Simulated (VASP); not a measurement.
# Li3SbS3 (Li3SbS3 (R3m)) (R3m) in VASP: single point with PBEsol

Aim: the single point of Li3SbS3 (Li3SbS3 (R3m)) with PBEsol.

Everything below comes from runs of VASP 6.6.1. Logs are shortened: lines on timing, memory, paths and dates and some standing lists are left out, and cuts for length are marked.

## (1) The cell of the first run

The structure is trigonal, space group R3m (No. 160). The conventional cell has a = 10.523 Å, b = 10.523 Å, c = 4.197 Å, α = 90.00°, β = 90.00°, γ = 120.00°. Li (site symmetry m) has 4 S at 2.46 to 2.53 Å and 1 Sb at 3.23 Å within 3.3 Å. Within 3.2 Å of Sb (site symmetry 3m) lie 3 S at 2.45 Å. Within 3.2 Å of S (site symmetry m) lie 1 Sb at 2.45 Å and 4 Li at 2.46 to 2.53 Å.

## (2) Single point, PBEsol

Contents of INCAR:

```
SYSTEM = Li3SbS3
PREC     = Accurate       ! precision mode
ENCUT    = 520            ! plane-wave cutoff, eV
EDIFF    = 1E-6           ! SCF threshold, eV
ISMEAR   = -1             ! smearing method
SIGMA    = 0.01           ! smearing width, eV
LREAL    = .FALSE.        ! projectors in reciprocal space
LASPH    = .TRUE.         ! aspherical terms in the spheres
NELM     = 60             ! most SCF steps
ALGO     = Normal         ! electronic algorithm
ISIF     = 2              ! what is computed and relaxed
LWAVE    = .FALSE.        ! write WAVECAR
LCHARG   = .TRUE.         ! write CHGCAR
GGA      = PS             ! functional
LELF     = .TRUE.         ! ELF
LVHAR    = .TRUE.       
NBANDS   = 25             ! bands
```

Contents of KPOINTS:

```
regular mesh
0
G
  7 7 7
  0 0 0
```

Contents of POSCAR:

```
Li3SbS3
1.0
    5.2612822642      3.0376027315      1.3990936916
   -5.2612822642      3.0376027315      1.3990936916
    0.0000000000     -6.0752054631      1.3990936916
Li Sb S
3 1 3
Direct
    0.9817515019      0.5487890269      0.5487890269
    0.5487890269      0.9817515019      0.5487890269
    0.5487890269      0.5487890269      0.9817515019
    0.1394369724      0.1394369724      0.1394369724
    0.6244174726      0.9783679996      0.9783679996
    0.9783679996      0.6244174726      0.9783679996
    0.9783679996      0.9783679996      0.6244174726
```

Potentials or basis: VASP PAW PBE potentials, release 64 (Li_sv, Sb, S).

Started as:

```bash
> cat potpaw_PBE.64/Li_sv/POTCAR potpaw_PBE.64/Sb/POTCAR potpaw_PBE.64/S/POTCAR > POTCAR
> mpirun -np 1 vasp_std > vasp.out
```

OUTCAR:

```text
SYSTEM = Li3SbS3
   PREC = Accurate
   ENCUT = 520
   EDIFF = 1E-6
   ISMEAR = -1
   LREAL = .FALSE.
   LASPH = .TRUE.
   NELM = 60
   ISIF = 2
   GGA = PS

 ion  position               nearest neighbor table
   1  0.982  0.549  0.549-   5 2.46   5 2.47   7 2.53   6 2.53
   2  0.549  0.982  0.549-   6 2.46   6 2.47   7 2.53   5 2.53
   3  0.549  0.549  0.982-   7 2.46   7 2.47   6 2.53   5 2.53
   4  0.139  0.139  0.139-   6 2.45   5 2.45   7 2.45
   5  0.624  0.978  0.978-   4 2.45   1 2.46   1 2.47   3 2.53   2 2.53
   6  0.978  0.624  0.978-   4 2.45   2 2.46   2 2.47   3 2.53   1 2.53
   7  0.978  0.978  0.624-   4 2.45   3 2.46   3 2.47   2 2.53   1 2.53

  LATTYP: Found a trigonal (rhomboedric) cell.
 ALAT       =     6.2342268627
 COS(alpha) =    -0.4244525776

  Lattice vectors:

 A1 = (   5.2612822642,   3.0376027315,   1.3990936916)
 A2 = (  -5.2612822642,   3.0376027315,   1.3990936916)
 A3 = (   0.0000000000,  -6.0752054631,   1.3990936916)

Analysis of symmetry for initial positions (statically):
=====================================================================
 Subroutine PRICEL returns:
 Original cell was already a primitive cell.

 Routine SETGRP: Setting up the symmetry group for a
 trigonal (rhombohedral) supercell.

 Subroutine GETGRP returns: Found  6 space group operations
 (whereof  6 operations were pure point group operations)
 out of a pool of 12 trial point group operations.

The static configuration has the point symmetry C_3v.

Analysis of symmetry for dynamics (positions and initial velocities):
=====================================================================
 Subroutine PRICEL returns:
 Original cell was already a primitive cell.

 Routine SETGRP: Setting up the symmetry group for a
 trigonal (rhombohedral) supercell.

 Subroutine GETGRP returns: Found  6 space group operations
 (whereof  6 operations were pure point group operations)
 out of a pool of 12 trial point group operations.

The dynamic configuration has the point symmetry C_3v.

 Subroutine INISYM returns: Found  6 space group operations
 (whereof  6 operations are pure point group operations),
 and found     1 'primitive' translations

----------------------------------------------------------------------------------------

                                     Primitive cell

  volume of cell :     134.1593

  direct lattice vectors                    reciprocal lattice vectors
     5.261282264  3.037602731  1.399093692     0.095033867  0.054867829  0.238249472
    -5.261282264  3.037602731  1.399093692    -0.095033867  0.054867829  0.238249472
     0.000000000 -6.075205463  1.399093692     0.000000000 -0.109735658  0.238249472

  length of vectors
     6.234226863  6.234226863  6.234226863     0.262306549  0.262306549  0.262306549

  position of ions in fractional coordinates (direct lattice)
     0.981751502  0.548789027  0.548789027
     0.548789027  0.981751502  0.548789027
     0.548789027  0.548789027  0.981751502
     0.139436972  0.139436972  0.139436972
     0.624417473  0.978368000  0.978368000
     0.978368000  0.624417473  0.978368000
     0.978368000  0.978368000  0.624417473

  ion indices of the primitive-cell ions
   primitive index   ion index
                 1           1
                 2           2
                 3           3
                 4           4
                 5           5
                 6           6
                 7           7

----------------------------------------------------------------------------------------

 KPOINTS: regular mesh

Automatic generation of k-mesh.
 Grid dimensions read from file:
 generate k-points for:    7    7    7

 Generating k-lattice:

  Cartesian coordinates                     Fractional coordinates (reciprocal lattice)
     0.013576267  0.007838261  0.034035639     0.142857143 -0.000000000 -0.000000000
    -0.013576267  0.007838261  0.034035639    -0.000000000  0.142857143 -0.000000000
     0.000000000 -0.015676523  0.034035639     0.000000000  0.000000000  0.142857143

  Length of vectors
     0.037472364  0.037472364  0.037472364

  Shift w.r.t. Gamma in fractional coordinates (k-lattice)
     0.000000000  0.000000000  0.000000000

 Subroutine IBZKPT returns following result:
 ===========================================

 Found     44 irreducible k-points:

 Following reciprocal coordinates:
            Coordinates               Weight
  0.000000  0.000000  0.000000      1.000000
  0.142857 -0.000000  0.000000      6.000000
  0.285714 -0.000000  0.000000      6.000000
  0.428571 -0.000000 -0.000000      6.000000
  0.142857  0.142857  0.000000      6.000000
  0.285714  0.142857  0.000000     12.000000
[... 16 lines left out ...]
  0.285714  0.285714  0.142857      6.000000
  0.428571  0.285714  0.142857     12.000000
 [... further k-points ...]
   k-points           NKPTS =     44   k-points in BZ     NKDIM =     44   number of bands    NBANDS=     25
   number of dos      NEDOS =    301   number of ions     NIONS =      7
   total plane-waves  NPLWV = 110592
   dimension x,y,z NGX =    48 NGY =   48 NGZ =   48
   dimension x,y,z NGXF=    96 NGYF=   96 NGZF=   96
   ions per type =               3   1   3
   NGX,Y,Z   is equivalent  to a cutoff of  12.80, 12.80, 12.80 a.u.
   NGXF,Y,Z  is equivalent  to a cutoff of  25.60, 25.60, 25.60 a.u.
 SYSTEM =  Li3SbS3
   PREC   = accura    normal or accurate (medium, high low for compatibility)
   ISTART =      0    job   : 0-new  1-cont  2-samecut
   ICHARG =      2    charge: 1-file 2-atom 10-const
   ISPIN  =      1    spin polarized calculation?
   LNONCOLLINEAR =      F non collinear calculations
   LSORBIT =      F    spin-orbit coupling
   LASPH  =      T    aspherical Exc in radial PAW
   ENCUT  =  520.0 eV  38.22 Ry    6.18 a.u.  11.59 11.59 11.59*2*pi/ulx,y,z
   NELM   =     60;   NELMIN=  2; NELMDL= -5     # of ELM steps
   EDIFF  = 0.1E-05   stopping-criterion for ELM
   LREAL  =      F    real-space projection
   EDIFFG = 0.1E-04   stopping-criterion for IOM
   NSW    =      0    number of steps for IOM
   IBRION =     -1    ionic relax: 0-MD 1-quasi-New 2-CG
   NFREE  =      0    steps in history (QN), initial steepest desc. (CG)
   ISIF   =      2    stress and relaxation
   ISYM   =      2    0-nonsym 1-usesym 2-fastsym
   POTIM  = 0.5000    time-step for ionic-motion
   TEBEG  =    0.0;   TEEND  =   0.0 temperature during run
   PSTRESS=    0.0 pullay stress
   NELECT =      32.0000    total number of electrons
   NUPDOWN=      -1.0000    fix difference up-down
   EMIN   =  10.00;   EMAX   =-10.00  energy-range for DOS
   EFERMI =   0.00;   METHOD = LEGACY
   ISMEAR =    -1;   SIGMA  =   0.01  broadening in eV -4-tet -1-fermi 0-gaus
   EFERMI_NEDOS =   21; number of points for ismear=-14 and -15
   IALGO  =     38    algorithm
   IMIX   =      4    mixing-type and parameters
     AMIX     =   0.40;   BMIX     =  1.00
     AMIX_MAG =   1.60;   BMIX_MAG =  1.00
  volume/ion in A,a.u.               =      19.17       129.34
  Fermi-wavevector in a.u.,A,eV,Ry     =   1.015277  1.918596 14.024718  1.030788
  Thomas-Fermi vector in A             =   2.148554
   LORBIT       =      0    0 simple, 1 ext, 2 COOP (PROOUT), +10 PAW based schemes
   GGA     = PS    functional components
   LHFCALC =     F    Hartree Fock is set to
   AEXX    =    0.0000 exact exchange contribution
   IVDW    =     0    specifies the selected vdW correction
   LEPSILON=     F    determine dielectric tensor
   LRPA    =     F    only Hartree local field effects (RPA)
 non-spin polarized calculation
  energy-cutoff  :      520.00
  volume of cell :      134.16
 maximum number of plane-waves:      3653
   NGX = 23   NGY = 23   NGZ = 23

 number of electron      32.0000005 magnetization

 Free energy of the ion-electron system (eV)
  ---------------------------------------------------
  ext. energy  EPLUGINS =         0.00000000
  ---------------------------------------------------
  free energy    TOTEN  =       -30.15669326 eV

  energy without entropy =      -30.15669326  energy(sigma->0) =      -30.15669326

 E-fermi :   3.2026     XC(G=0):  -8.9825

 val. band max:        2.9226129408   @ k =   0.2857  -0.0000   0.0000
 cond. band min:       5.4761877285   @ k =   0.4286   0.4286   0.1429
 fundamental gap:      2.5535747877
 Fermi energy:         3.2026402271

 k-point     1 :       0.0000    0.0000    0.0000
  band No.  band energies     occupation
      1     -41.0737      2.00000
      2     -41.0704      2.00000
      3     -41.0704      2.00000
      4      -9.9366      2.00000
      5      -8.1870      2.00000
      6      -8.1870      2.00000
[... 17 lines left out ...]
     24      10.9099      0.00000
     25      10.9129      0.00000

 k-point     2 :       0.1429   -0.0000    0.0000
  band No.  band energies     occupation
      1     -41.0734      2.00000
      2     -41.0705      2.00000
      3     -41.0704      2.00000
      4      -9.8647      2.00000
      5      -8.2039      2.00000
      6      -8.1690      2.00000
[... 17 lines left out ...]
     24      10.2696      0.00000
     25      10.5797      0.00000

 k-point     3 :       0.2857   -0.0000    0.0000
  band No.  band energies     occupation
      1     -41.0729      2.00000
      2     -41.0708      2.00000
      3     -41.0704      2.00000
      4      -9.6860      2.00000
      5      -8.2492      2.00000
      6      -8.1282      2.00000
[... 17 lines left out ...]
     24      10.5527      0.00000
     25      10.5839      0.00000

 k-point     4 :       0.4286   -0.0000   -0.0000
  band No.  band energies     occupation
      1     -41.0723      2.00000
      2     -41.0712      2.00000
      3     -41.0704      2.00000
      4      -9.5187      2.00000
      5      -8.2984      2.00000
      6      -8.0949      2.00000
[... 17 lines left out ...]
     24      10.7582      0.00000
     25      11.2073      0.00000

 k-point     5 :       0.1429    0.1429    0.0000
  band No.  band energies     occupation
      1     -41.0730      2.00000
      2     -41.0707      2.00000
      3     -41.0704      2.00000
      4      -9.7198      2.00000
      5      -8.1776      2.00000
      6      -8.1384      2.00000
[... 17 lines left out ...]
     24      10.1521      0.00000
     25      10.5844      0.00000

 k-point     6 :       0.2857    0.1429    0.0000
  band No.  band energies     occupation
      1     -41.0724      2.00000
      2     -41.0711      2.00000
      3     -41.0704      2.00000
      4      -9.5464      2.00000
      5      -8.2346      2.00000
      6      -8.1148      2.00000
[... 17 lines left out ...]
     24      10.5345      0.00000
     25      10.9068      0.00000
[... 393 lines left out ...]
 k-point    21 :      -0.2857    0.1429    0.1429
  band No.  band energies     occupation
      1     -41.0732      2.00000
      2     -41.0708      2.00000
      3     -41.0704      2.00000
      4      -9.8115      2.00000
      5      -8.3546      2.00000
      6      -8.2698      2.00000
[... 17 lines left out ...]
     24      10.0909      0.00000
     25      10.5826      0.00000

 k-point    22 :      -0.1429    0.1429    0.1429
  band No.  band energies     occupation
      1     -41.0733      2.00000
      2     -41.0707      2.00000
      3     -41.0703      2.00000
      4      -9.8205      2.00000
      5      -8.2307      2.00000
      6      -8.2304      2.00000
[... 17 lines left out ...]
     24      10.2155      0.00000
     25      10.6523      0.00000

 k-point    23 :       0.2857    0.2857    0.1429
  band No.  band energies     occupation
      1     -41.0716      2.00000
      2     -41.0714      2.00000
      3     -41.0710      2.00000
      4      -9.5238      2.00000
      5      -8.3861      2.00000
      6      -8.2774      2.00000
[... 17 lines left out ...]
     24      10.7062      0.00000
     25      10.9678      0.00000

 k-point    24 :       0.4286    0.2857    0.1429
  band No.  band energies     occupation
      1     -41.0722      2.00000
      2     -41.0713      2.00000
      3     -41.0707      2.00000
      4      -9.6095      2.00000
      5      -8.5055      2.00000
      6      -8.3365      2.00000
[... 17 lines left out ...]
     24      10.3389      0.00000
     25      10.7259      0.00000

 [... further k-points ...]
[... 5 lines left out ...]
  --------------------------------------------------------------------------------------
  -------------------------------------------------------------------------------------
  Total        0.0477197      0.0477197      0.0796933      0.0000000     -0.0000000     -0.0000000
  in kB        0.5698857      0.5698857      0.9517254      0.0000000     -0.0000000     -0.0000000
  external PRESSURE =       0.6971656 kB  Pullay stress =       0.0000000 kB

 VOLUME and BASIS-vectors are now :
 -----------------------------------------------------------------------------
  energy-cutoff  :      520.00
  volume of cell :      134.16
      direct lattice vectors                 reciprocal lattice vectors
     5.261282264  3.037602731  1.399093692     0.095033867  0.054867829  0.238249472
    -5.261282264  3.037602731  1.399093692    -0.095033867  0.054867829  0.238249472
     0.000000000 -6.075205463  1.399093692     0.000000000 -0.109735658  0.238249472

 POSITION                                       TOTAL-FORCE (eV/Angst)
 -----------------------------------------------------------------------------------
      2.27794      1.31517      2.90918        -0.000178     -0.000102     -0.000961
     -2.27794      1.31517      2.90918         0.000178     -0.000102     -0.000961
      0.00000     -2.63034      2.90918         0.000000      0.000205     -0.000961
      0.00000     -0.00000      0.58526         0.000000     -0.000000      0.065892
     -1.86223     -1.07516      3.61128        -0.022398     -0.012931     -0.021003
      1.86223     -1.07516      3.61128         0.022398     -0.012931     -0.021003
      0.00000      2.15032      3.61128         0.000000      0.025863     -0.021003
 -----------------------------------------------------------------------------------
    total drift:                                0.000000     -0.000001      0.000025

  FREE ENERGIE OF THE ION-ELECTRON SYSTEM (eV)
  ---------------------------------------------------
  free  energy   TOTEN  =       -30.1566932630 eV

  energy  without entropy=      -30.1566932630  energy(sigma->0) =      -30.15669326
```

Run time: 2.8 min. Hardware: 1 thread of Intel Xeon Platinum 8488C (Sapphire Rapids), shared host; peak memory 0.37 GiB.

What came out:

| Property | Result |
| --- | --- |
| Free energy | -30.1567 eV |
| Largest force | 0.066 eV/Å |
| Band gap on the k mesh | 2.55 eV, indirect (least direct gap 2.74 eV) |

Forces on the atoms (eV/Å):
```
Li   0.000  0.000 -0.001
Li   0.000  0.000 -0.001
Li   0.000  0.000 -0.001
Sb   0.000  0.000  0.066
S   -0.022 -0.013 -0.021
S    0.022 -0.013 -0.021
S    0.000  0.026 -0.021
```

Levels at points of the mesh, in eV from the valence-band top:
```csv
k point,band 14,band 15,band 16,band 17,band 18,band 19
"(0.00, 0.00, 0.00)",-0.87,-0.29,-0.29,3.58,3.58,3.70
```

Caveat: the cutoff is under 1.25 times the usual one of these potentials, so pressure, stress and relaxed cells hold a basis-set (Pulay) error; the PAW data sets were made with another functional, which shifts forces and pressure a little; spin-orbit coupling is left out, which moves the levels of the heavy elements. As with any semilocal functional, this PBEsol gap is likely too small.
